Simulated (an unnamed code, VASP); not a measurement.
**MoSe2 in two plane-wave programs**

One calculation is typed for both programs; each brings its own data sets. How far apart do they land? The structure shown is the end of the unnamed-code relaxation below.

Main program and level: unnamed code; plane waves, with VASP 6.6.1 beside it; PBE with D3(BJ).

## (1) Starting point

Symmetry: P6_3/mmc, No. 194, hexagonal system. Conventional cell: a = 3.254 Å, b = 3.254 Å, c = 12.453 Å, α = 90.00°, β = 90.00°, γ = 120.00°. Mo has 6 Se at 2.52 Å nearest. Nearest to Se lie 3 Mo at 2.52 Å. Farther neighbours and most contacts between anions are not listed.

## (2) the unnamed code: relaxation, PBE with D3(BJ)

The unnamed code runs on its PAW soft_1 files.

This run makes the geometry at which the two programs are then compared.

File input.yaml:

```yaml
crystal:
  lattice:
    - [3.2766587972, 0.0, 0.0]
    - [-1.6383293986, 2.8376697579, 0.0]
    - [0.0, 0.0, 12.7330470855]
  atoms:
    - { symbol: Mo, position: [0.3333333333, 0.6666666667, 0.25] }
    - { symbol: Mo, position: [0.6666666667, 0.3333333333, 0.75] }
    - { symbol: Se, position: [0.3333333333, 0.6666666667, 0.6185384434] }
    - { symbol: Se, position: [0.6666666667, 0.3333333333, 0.1185384434] }
    - { symbol: Se, position: [0.3333333333, 0.6666666667, 0.8814615566] }
    - { symbol: Se, position: [0.6666666667, 0.3333333333, 0.3814615566] }
kpoints:
  mp_grid: { grid: [10, 10, 3] }
scf:
  occupations: { method: fermi_dirac, width: 0.02 }
hamiltonian:
  xc: pbe
  pseudopotentials: { kind: paw, paw: { folder: soft_1 } }
  dispersion: d3bj
basis:
  ecutwfc: 600
output:
  forces: true
  stress: true
  write_density: true
  write_potential: true
  elf: true
  volumetric_format: npy
relax:
  f_tol: 0.005
  max_steps: 70
  cell: { stress_tol: 0.02, p_target: 2 }
```

Launch:

```
$ dft run input.yaml --threads 4 --pin off --max-ram 10240MiB --backend cpu --events-out ev --progress --plain --runs-dir out
```

Numbers of over 12 decimals in the logs are rounded to 6 here.

Log:

```text
Engine: dft, x86_64-unknown-linux-gnu
Pseudopotentials: kind: paw
Pseudopotential: Mo, paw, valence charge 14, recommended cutoff 420 eV (normal), soft_1/Mo.paw
Pseudopotential: Se, paw, valence charge 16, recommended cutoff 420 eV (normal), soft_1/Se.paw
Functional definition: PBE
  parameter kappa = 0.804
  parameter beta = 0.066725
  exchange = pbe_x(kappa = kappa, mu = beta*pi^2/3)
  correlation = pbe_c(beta = beta)
Crystal: 6 atoms, lattice volume = 118.393 Å³
Basis set: ecut = 600 eV, 4011 PW (Γ), exchange–correlation on 54×54×216 points (8 copies of the dense FFT grid, shifted against one another)
Bands: 56, of which v1, the nominal top of the filled ones, is band 46 counted from 1 (45 counted from 0)
Symmetry: 24 space group operations
Space group: P63/mmc (ITA 194), of the structure as read, at distance tolerance 4.9e-5 Å
k-points: 28 of 300
Non-local potential: Mo, projectors of the file, l = 0: 3, l = 1: 2, l = 2: 2, l = 3: 1
Non-local potential: Se, projectors of the file, l = 0: 2, l = 1: 2, l = 2: 3, l = 3: 1
PAW form: soft (Blöchl's): semilocal exchange-correlation on the pseudo side does not see the compensation charge
PAW one-centre angular grid: Mo, 590 points (default); XC on 64 Gauss nodes
PAW one-centre angular grid: Se, 590 points (default); XC on 64 Gauss nodes
Initial density: superposition of atomic densities (chi_scale 0.1, normalization cell, long waves kept (reshape's long-wave potential 0.08 eV rms))
Initial wavefunctions: pseudopotential atomic-orbital guess
Functional: x = pbe(κ = 0.804, μ = 0.219515), c = pbe(β = 0.066725)
SCF iter   1: F=—  HF=-31796.692129 eV  |F-HF|=—  |Δ(HF+E_count)|=         —  Δρ=4.23e-2  dr2=5.70e0  ethr=3.10e-3  ⟨swp⟩=6.5  Hψ=5553  notcnv=0
preconditioner: auto → Resta (q_TF=auto, 2.616 Å⁻¹)  ε∞=6.5  [insulator: Δε(μ)=0.658 eV  Ē_g=8.735 eV  σ=0.020 eV  W_gap=1.00  n_scr=40 (ndim 8)  ℏωp=20.5 eV  f_vac=0.012  D(μ)=0.00/eV (n_scr^D=0)  ε∞_Penn≈6.5]
SCF iter   2: F=—  HF=-31795.702500 eV  |F-HF|=—  |Δ(HF+E_count)|=   9.90e-1  Δρ=2.69e-2  dr2=1.47e0  ethr=3.10e-3  ⟨swp⟩=2.0  Hψ=2159  notcnv=0  defer=55
SCF iter   3: F=—  HF=-31795.379754 eV  |F-HF|=—  |Δ(HF+E_count)|=   3.23e-1  Δρ=1.45e-2  dr2=7.53e-1  ethr=1.60e-3  ⟨swp⟩=2.5  Hψ=2443  notcnv=0  defer=56
SCF iter   4: F=—  HF=-31795.286274 eV  |F-HF|=—  |Δ(HF+E_count)|=   9.35e-2  Δρ=3.70e-3  dr2=1.91e-2  ethr=8.19e-4  ⟨swp⟩=2.0  Hψ=2021  notcnv=0  defer=56
SCF iter   5: F=—  HF=-31795.287924 eV  |F-HF|=—  |Δ(HF+E_count)|=   1.65e-3  Δρ=8.71e-4  dr2=2.60e-3  ethr=2.07e-5  ⟨swp⟩=2.0  Hψ=2416  notcnv=0  defer=56
SCF iter   6: F=—  HF=-31795.288600 eV  |F-HF|=—  |Δ(HF+E_count)|=   6.76e-4  Δρ=3.61e-4  dr2=1.77e-4  ethr=2.83e-6  ⟨swp⟩=2.0  Hψ=2968  notcnv=0  defer=56
SCF iter   7: F=—  HF=-31795.288556 eV  |F-HF|=—  |Δ(HF+E_count)|=   4.33e-5  Δρ=1.49e-4  dr2=5.39e-5  ethr=1.92e-7  ⟨swp⟩=2.0  Hψ=2744  notcnv=0  defer=56
SCF iter   8: F=—  HF=-31795.288675 eV  |F-HF|=—  |Δ(HF+E_count)|=   1.19e-4  Δρ=5.68e-5  dr2=2.81e-6  ethr=5.86e-8  ⟨swp⟩=2.0  Hψ=1954  notcnv=0  defer=56
SCF iter   9: F=—  HF=-31795.288683 eV  |F-HF|=—  |Δ(HF+E_count)|=   7.17e-6  Δρ=1.24e-5  dr2=1.66e-7  ethr=3.06e-9  ⟨swp⟩=2.2  Hψ=2021  notcnv=0  defer=56
SCF iter  10: F=-31795.288683 eV  HF=-31795.288683 eV  |F-HF|=1.11e-8  |Δ(HF+E_count)|=   2.14e-7  Δρ=4.16e-6  dr2=1.36e-8  ethr=1.09e-10  ⟨swp⟩=8.4  Hψ=9531  notcnv=0
SCF 1 converged in 10 iterations: F = -31795.288683 eV  dr2 = 1.36e-8
  greatest PAW one-centre occupation: 1.000 electrons in one spin orbital (limit 2), on the Se atom at site 5 (counted from 0), in its partial waves of l = 2
relax step   1: F+E_penalty+E_count = -31795.28868282 eV  Δ(F+E_penalty+E_count) = +0.000e0 eV  max|allowed force component| = 1.896e-3 eV/Å  Δτ_max = 0.0000 Å  P = +0.007 GPa  Ω = 118.393 Å³  (10 SCF iters, dr2 threshold 1.00e-7 eV, accepted)
[...]
relax step   4: F+E_penalty+E_count = -31795.26466383 eV  Δ(F+E_penalty+E_count) = +1.020e-2 eV  max|allowed force component| = 1.106e-1 eV/Å  Δτ_max = 0.0037 Å  P = +2.344 GPa  Ω = 114.388 Å³  energy of the carried Pulay correction = +5.815e-5 eV  (6 SCF iters, dr2 threshold 6.00e-7 eV, accepted)
[...]
relax step   5: F+E_penalty+E_count = -31795.26417928 eV  Δ(F+E_penalty+E_count) = +4.846e-4 eV  max|allowed force component| = 4.947e-3 eV/Å  Δτ_max = 0.0063 Å  P = +1.998 GPa  Ω = 114.218 Å³  energy of the carried Pulay correction = +6.012e-5 eV  (5 SCF iters, dr2 threshold 6.00e-7 eV, accepted)
[...]
relax step   6: F+E_penalty+E_count = -31795.26411986 eV  Δ(F+E_penalty+E_count) = +5.942e-5 eV  max|allowed force component| = 4.906e-3 eV/Å  Δτ_max = 0.0000 Å  P = +1.998 GPa  Ω = 114.218 Å³  stress off target by 1.10e-2 GPa  SCF on the basis re-selected at this cell (its energy is not comparable with the rows above)  (7 SCF iters)
basis re-selected at this cell: Δ(F+E_penalty+E_count) = +5.942e-5 eV, ΔP = +0.000 GPa vs the last step (what re-selecting the basis moved, of the pressure what is left beyond the Pulay correction that the steps carried, after the strain that the cell walked since its last selection, with what the two solves' SCF thresholds leave and, on support functions, any second-order correction that the steps lacked; it is no measure of the basis error at this ecutwfc). The dense FFT grid was sized anew with the basis: this SCF ran on 27×27×100 points, the steps before it on 27×27×108, so part of this shift can come from that change (see relax.cell in the input reference). [rest of the remark cut]
SCF converged after 7 iterations
Free energy (F): -31795.264120 eV
Harris-Foulkes:  -31795.264120 eV  (|F-HF|=7.28e-12)
Internal energy: -31795.264120 eV  (E = F + TS)
E sigma→0 (E₀):  -31795.264120 eV
Fermi energy:    13.518802 eV
--- Per-component energies (eV) ---
  E_band       = -1568.032542
  E_kinetic    = 1293.199773
  E_local      = -11887.884566  (includes V_loc(G=0)·N_el)
  E_nonlocal   = -1119.489281
  E_hartree    = 6011.823423
  E_xc         = -696.413728
  E_vxc        = -805.876252  (∫ρ·V_xc dr)
  E_paw        = -14943.955189  (= ΣΔE_a)
  E_vpaw       = -1071.628983  (= ΣTr[D̂ρ^β])
  E_aug_tail   = 0.000017  (compensation charges beyond the density's cutoff)
  E_ewald      = -10449.560697
  E_disp       = -2.983872  (pairwise vdW)
  E_smearing   = -0.000000  (= −TS)
  E_closure    = -0.000000  (closes the sum)
  Σ components = -31795.264120   (vs F -31795.264120, Δ=0.00e0)
--- Forces (eV/Å), atoms counted from 1 ---
  atom   1  Mo    -0.00000000     0.00000000     0.00000000
  atom   2  Mo    -0.00000000    -0.00000000     0.00000000
  atom   3  Se     0.00000000     0.00000000     0.00490556
  atom   4  Se    -0.00000000    -0.00000000     0.00490556
  atom   5  Se     0.00000000     0.00000000    -0.00490556
  atom   6  Se    -0.00000000    -0.00000000    -0.00490556
  max |Σ_I F_I| component: 5.78e-18 eV/Å
--- Stress (GPa, compression-positive) ---
        2.003066       0.000000       0.000000
        0.000000       2.003066       0.000000
        0.000000       0.000000       1.989021
  P = ⅓ Tr σ = 1.9984 GPa (19.984 kbar)
--- Band table (eV; the first three rows and the last of 28) ---
  k-point 0: bands = [... 42 lower, 11.7043, 11.8717, 12.6722, 13.2164, 15.6452, 15.6452, 15.7533, 15.7533, ... 6 higher]
  k-point 1: bands = [... 42 lower, 11.6834, 11.6834, 12.9499, 13.1601, 15.6493, 15.6493, 15.6772, 15.6772, ... 6 higher]
  k-point 2: bands = [... 42 lower, 11.6668, 11.9164, 12.7275, 12.9215, 15.3839, 15.3872, 15.4473, 15.5112, ... 6 higher]
  k-point 27: bands = [... 42 lower, 10.5184, 10.7723, 12.5404, 12.6847, 14.4363, 14.5146, 14.8941, 15.4883, ... 6 higher]
--- Relaxed structure (5 steps of the walk, 4 accepted, 1 SCFs on fresh bases) ---
  F+E_penalty+E_count = -31795.26411986 eV   max|allowed force component| = 4.906e-3 eV/Å   (the final SCF, on the basis selected at the relaxed cell)
  cell:  # Å, volume = 114.2176 Å³
    - [3.254359, 0, 0.0]
    - [-1.627180, 2.818358, 0.0]
    - [0.0, 0.0, 12.452923]
  atoms:
    - { symbol: Mo, position: [0.333333, 0.666667, 0.25] }
    - { symbol: Mo, position: [0.666667, 0.333333, 0.750000] }
    - { symbol: Se, position: [0.333333, 0.666667, 0.615383] }
    - { symbol: Se, position: [0.666667, 0.333333, 0.115383] }
    - { symbol: Se, position: [0.333333, 0.666667, 0.884617] }
    - { symbol: Se, position: [0.666667, 0.333333, 0.384617] }
```

Together with a second run for the bands (not shown), it took 37 s on 4 threads of Intel Xeon Platinum 8259CL at 2.50GHz (Skylake/Cascade Lake), shared host.

## (3) VASP: single point, PBE with D3(BJ), pair 1

The same cell, functional, mesh and smearing now go to VASP, with its own data sets.

Lines of VASP's logs that name or quote its potential files are left out.

File INCAR:

```
SYSTEM = MoSe2
PREC = Accurate
ENCUT = 500
EDIFF = 1E-06
NELM = 120
ISMEAR = -1
SIGMA = 0.02
LREAL = .FALSE.
ALGO = Normal
GGA = PE
IVDW = 12
NBANDS = 32
LASPH = .TRUE.
LORBIT = 11
LWAVE = .FALSE.
LCHARG = .FALSE.
ISIF = 2
GGA_COMPAT = .FALSE.
EFERMI = MIDGAP
KPAR = 2
```

File POSCAR:

```
MoSe2
1.0
    3.2543594537      0.0000000000      0.0000000000
   -1.6271797268      2.8183579599      0.0000000000
    0.0000000000      0.0000000000     12.4529231155
Mo Se
2 4
Direct
    0.3333333333      0.6666666667      0.2500000000
    0.6666666667      0.3333333333      0.7500000000
    0.3333333333      0.6666666667      0.6153825791
    0.6666666667      0.3333333333      0.1153825791
    0.3333333333      0.6666666667      0.8846174209
    0.6666666667      0.3333333333      0.3846174209
```

File KPOINTS:

```
Automatic mesh
0
Gamma
10 10 3
0 0 0
```

The projector-augmented-wave data sets are Mo_sv and Se (PBE family, release 64).

Launch:

```
$ mpirun -np 2 vasp_std
```

Log:

```text
[banner, memory and clock lines left out]
running    2 mpi-ranks, on    1 nodes
 distrk:  each k-point on    1 cores,    2 groups
 distr:  one band on    1 cores,    1 groups

 POSCAR found type information on POSCAR MoSe
 POSCAR found :  2 types and       6 ions
 LDA part: xc-table for (Slater+PW92), standard interpolation
 POSCAR, INCAR and KPOINTS ok, starting setup
 FFT: planning ... GRIDC
 FFT: planning ... GRID_SOFT
 FFT: planning ... GRID
 WAVECAR not read
 entering main loop
       N       E                     dE             d eps       ncg     rms          rms(c)
DAV:   1     0.434287541959E+03    0.43429E+03   -0.28662E+04  2016   0.148E+03
DAV:   2    -0.169732218593E+02   -0.45126E+03   -0.44024E+03  2224   0.374E+02
DAV:   3    -0.410667515517E+02   -0.24094E+02   -0.23877E+02  2272   0.735E+01
DAV:   4    -0.415321663721E+02   -0.46541E+00   -0.46412E+00  2248   0.997E+00
DAV:   5    -0.415407094008E+02   -0.85430E-02   -0.85399E-02  2240   0.123E+00    0.259E+01
DAV:   6    -0.403494762331E+02    0.11912E+01   -0.12863E+01  1928   0.194E+01    0.768E+00
DAV:   7    -0.400439443077E+02    0.30553E+00   -0.85207E+00  2000   0.137E+01    0.684E+00
DAV:   8    -0.396722354107E+02    0.37171E+00   -0.14312E+00  2248   0.632E+00    0.179E+00
DAV:   9    -0.396778365876E+02   -0.56012E-02   -0.12429E-01  2192   0.175E+00    0.104E+00
DAV:  10    -0.396729167393E+02    0.49198E-02   -0.27931E-02  2232   0.996E-01    0.133E-01
DAV:  11    -0.396731403767E+02   -0.22364E-03   -0.10950E-03  2232   0.171E-01    0.564E-02
DAV:  12    -0.396731211688E+02    0.19208E-04   -0.26926E-04  2296   0.943E-02    0.192E-02
DAV:  13    -0.396731334059E+02   -0.12237E-04   -0.32818E-05  2160   0.294E-02    0.143E-02
DAV:  14    -0.396731336452E+02   -0.23933E-06   -0.91960E-06  2112   0.148E-02
   1 F= -.42656255E+02 E0= -.42656255E+02  d E =-.157889E-08
```

OUTCAR, selected parts (step 3):

```text
ion  position               nearest neighbor table
   1  0.333  0.667  0.250-   4 2.52   6 2.52   4 2.52   6 2.52   4 2.52   6 2.52
   2  0.667  0.333  0.750-   3 2.52   5 2.52   3 2.52   5 2.52   3 2.52   5 2.52
   3  0.333  0.667  0.615-   2 2.52   2 2.52   2 2.52
   4  0.667  0.333  0.115-   1 2.52   1 2.52   1 2.52
   5  0.333  0.667  0.885-   2 2.52   2 2.52   2 2.52
   6  0.667  0.333  0.385-   1 2.52   1 2.52   1 2.52

  LATTYP: Found a hexagonal cell.
 ALAT       =     3.2543594537
 C/A-ratio  =     3.8265358491

 Subroutine GETGRP returns: Found 24 space group operations
 (whereof 12 operations were pure point group operations)

The static configuration has the point symmetry D_3d.
 The point group associated with its full space group is D_6h.

 Found     28 irreducible k-points:

   k-points           NKPTS =     28   k-points in BZ     NKDIM =     28   number of bands    NBANDS=     32

   dimension x,y,z NGX =    24 NGY =   24 NGZ =   96
   dimension x,y,z NGXF=    48 NGYF=   48 NGZF=  192

   ENCUT  =  500.0 eV  36.75 Ry    6.06 a.u.   5.93  5.93 22.70*2*pi/ulx,y,z

   NELECT =      52.0000    total number of electrons

 k-points in reciprocal lattice and weights: Automatic mesh
   0.00000000  0.00000000  0.00000000       0.003
   0.10000000  0.00000000  0.00000000       0.020
   0.20000000  0.00000000  0.00000000       0.020
   0.30000000  0.00000000  0.00000000       0.020
   0.40000000  0.00000000  0.00000000       0.020
   0.50000000  0.00000000  0.00000000       0.010
   0.10000000  0.10000000  0.00000000       0.020
   0.20000000  0.10000000  0.00000000       0.040
   0.30000000  0.10000000  0.00000000       0.040
[...]
0.40000000  0.20000000  0.33333333       0.040
   0.30000000  0.30000000  0.33333333       0.040

 average (electrostatic) potential at core
       1 -74.7536       2 -74.7536       3 -51.3939       4 -51.3939       5 -51.3939
       6 -51.3939

 E-fermi :   7.5329

 k-point     1 :       0.0000    0.0000    0.0000
  band No.  band energies     occupation
    ...
     22       5.7129      2.00000
     23       5.7129      2.00000
     24       5.8829      2.00000
     25       6.6895      2.00000
     26       7.2333      2.00000
     27       9.6595      0.00000
     28       9.6595      0.00000
     29       9.7709      0.00000
     30       9.7713      0.00000
     31       9.7769      0.00000
    ...

 k-point     2 :       0.1000    0.0000    0.0000
  band No.  band energies     occupation
    ...
     22       5.4877      2.00000
     23       5.6769      2.00000
     24       5.9276      2.00000
     25       6.7465      2.00000
     26       6.9376      2.00000
     27       9.4000      0.00000
     28       9.4006      0.00000
     29       9.4597      0.00000
     30       9.5278      0.00000
     31       9.5682      0.00000
    ...

 k-point     3 :       0.2000    0.0000    0.0000
  band No.  band energies     occupation
    ...
     22       5.2300      2.00000
     23       5.3262      2.00000
     24       5.9238      2.00000
     25       6.1995      2.00000
     26       6.2166      2.00000
     27       8.5055      0.00000
     28       9.0613      0.00000
     29       9.0914      0.00000
     30       9.3050      0.00000
     31       9.4940      0.00000
    ...

 Edisp (eV)   -2.98312

  Total       1.62926     1.62926     1.69468     0.00000    -0.00000    -0.00000
  in kB      22.85427    22.85427    23.77196     0.00000    -0.00000    -0.00000
  external pressure =       23.16 kB  Pullay stress =        0.00 kB

  energy-cutoff  :      500.00
  volume of cell :      114.22
      direct lattice vectors                 reciprocal lattice vectors
     3.254359454  0.000000000  0.000000000     0.307280131  0.177408266  0.000000000
    -1.627179727  2.818357960  0.000000000     0.000000000  0.354816533  0.000000000
     0.000000000  0.000000000 12.452923116     0.000000000  0.000000000  0.080302431

 POSITION                                       TOTAL-FORCE (eV/Angst)
 -----------------------------------------------------------------------------------
     -0.00000      1.87891      3.11323         0.000000     -0.000000     -0.000000
      1.62718      0.93945      9.33969        -0.000000      0.000000     -0.000000
     -0.00000      1.87891      7.66331        -0.000000      0.000000     -0.035274
      1.62718      0.93945      1.43685        -0.000000     -0.000000     -0.035274
     -0.00000      1.87891     11.01607        -0.000000     -0.000000      0.035274
      1.62718      0.93945      4.78961        -0.000000     -0.000000      0.035274
 -----------------------------------------------------------------------------------
    total drift:                                0.000000     -0.000000      0.000000

  FREE ENERGIE OF THE ION-ELECTRON SYSTEM (eV)
  ---------------------------------------------------
  free  energy   TOTEN  =       -42.6562552743 eV

  energy  without entropy=      -42.6562552727  energy(sigma->0) =      -42.65625527

 total charge
# of ion       s       p       d       tot
------------------------------------------
    1        2.277   6.192   3.978  12.447
    2        2.277   6.192   3.978  12.447
    3        1.482   2.335   0.069   3.886
    4        1.482   2.335   0.069   3.886
    5        1.482   2.335   0.069   3.886
    6        1.482   2.335   0.069   3.886
--------------------------------------------------
tot         10.483  21.725   8.231  40.439

[... 3 further parts left out ...]
```

This run has no spin polarisation, so a moment on Mo, if there is one, isn't seen.

## (4) Differences

Known differences besides the potentials themselves: the data sets hold 92 valence electrons in the unnamed code (on its PAW soft_1 files) and 52 in VASP; the cutoff is 600 eV in the unnamed code and 500 eV in VASP; the unnamed code's pressure holds a Pulay correction, VASP's none. Total energies have different zeros and are not compared.

Both answers:

```csv
quantity,unnamed code,VASP,difference
pressure (GPa),2.00,2.32,-0.32
gap on the k mesh (eV),0.638,0.633,+0.006
```

The largest component of a force difference here is 40 meV/Å. A gap on the mesh is an upper bound, since the band edges may lie between its points.

## (5) the unnamed code: relaxation, PBE with D3(BJ)

This run makes the geometry at which the two programs are then compared. The cell compared in this pair holds 116.11 Å³, against 114.22 Å³ for the pair before.

The structure compared here is the end of the unnamed-code relaxation.

Changes to input.yaml since step 2:

```diff
@@ -25,6 +25,2 @@
   stress: true
-  write_density: true
-  write_potential: true
-  elf: true
-  volumetric_format: npy
 relax:
@@ -32,2 +28,2 @@
   max_steps: 70
-  cell: { stress_tol: 0.02, p_target: 2 }
+  cell: { stress_tol: 0.02, p_target: 1 }
```

Launch:

```
$ dft run input.yaml --threads 4 --pin off --max-ram 10240MiB --backend cpu --events-out ev --progress --plain --runs-dir out
```

Log:

```text
[...]
Crystal: 6 atoms, lattice volume = 118.393 Å³
Basis set: ecut = 600 eV, 4011 PW (Γ), exchange–correlation on 54×54×216 points (8 copies of the dense FFT grid, shifted against one another)
Bands: 56, of which v1, the nominal top of the filled ones, is band 46 counted from 1 (45 counted from 0)
Symmetry: 24 space group operations
[...]
k-points: 28 of 300
[...]
cell:  # Å, volume = 116.1138 Å³
    - [3.265289, 0, 0.0]
    - [-1.632645, 2.827823, 0.0]
    - [0.0, 0.0, 12.575056]
  atoms:
    - { symbol: Mo, position: [0.333333, 0.666667, 0.25] }
    - { symbol: Mo, position: [0.666667, 0.333333, 0.75] }
    - { symbol: Se, position: [0.333333, 0.666667, 0.616795] }
    - { symbol: Se, position: [0.666667, 0.333333, 0.116795] }
    - { symbol: Se, position: [0.333333, 0.666667, 0.883205] }
    - { symbol: Se, position: [0.666667, 0.333333, 0.383205] }
[key lines of the parts left out:]
SCF converged after 7 iterations
Free energy (F): -31795.281877 eV
Fermi energy:    13.218831 eV
P = ⅓ Tr σ = 1.0054 GPa (10.054 kbar)
```

Together with a second run for the bands (not shown), it took 31 s on 4 threads of Intel Xeon Platinum 8259CL at 2.50GHz (Skylake/Cascade Lake), shared host.

(Part 1 of 2 ends here.)

[Lines on the potential files, build, host, timing and source positions are cut from VASP's logs without a mark.]

[Logs are printed without paths, hosts, clocks, repeated set-up lines and the standing remarks that a program may print on its own settings, such as how far it seeks lower states.]

[Hosts, paths, dates, database ids (printed as entryN), source tags and the programs' standing remarks are cut or masked in the printed files.]

[VASP runs that did not converge can be left out without a line of their own.]
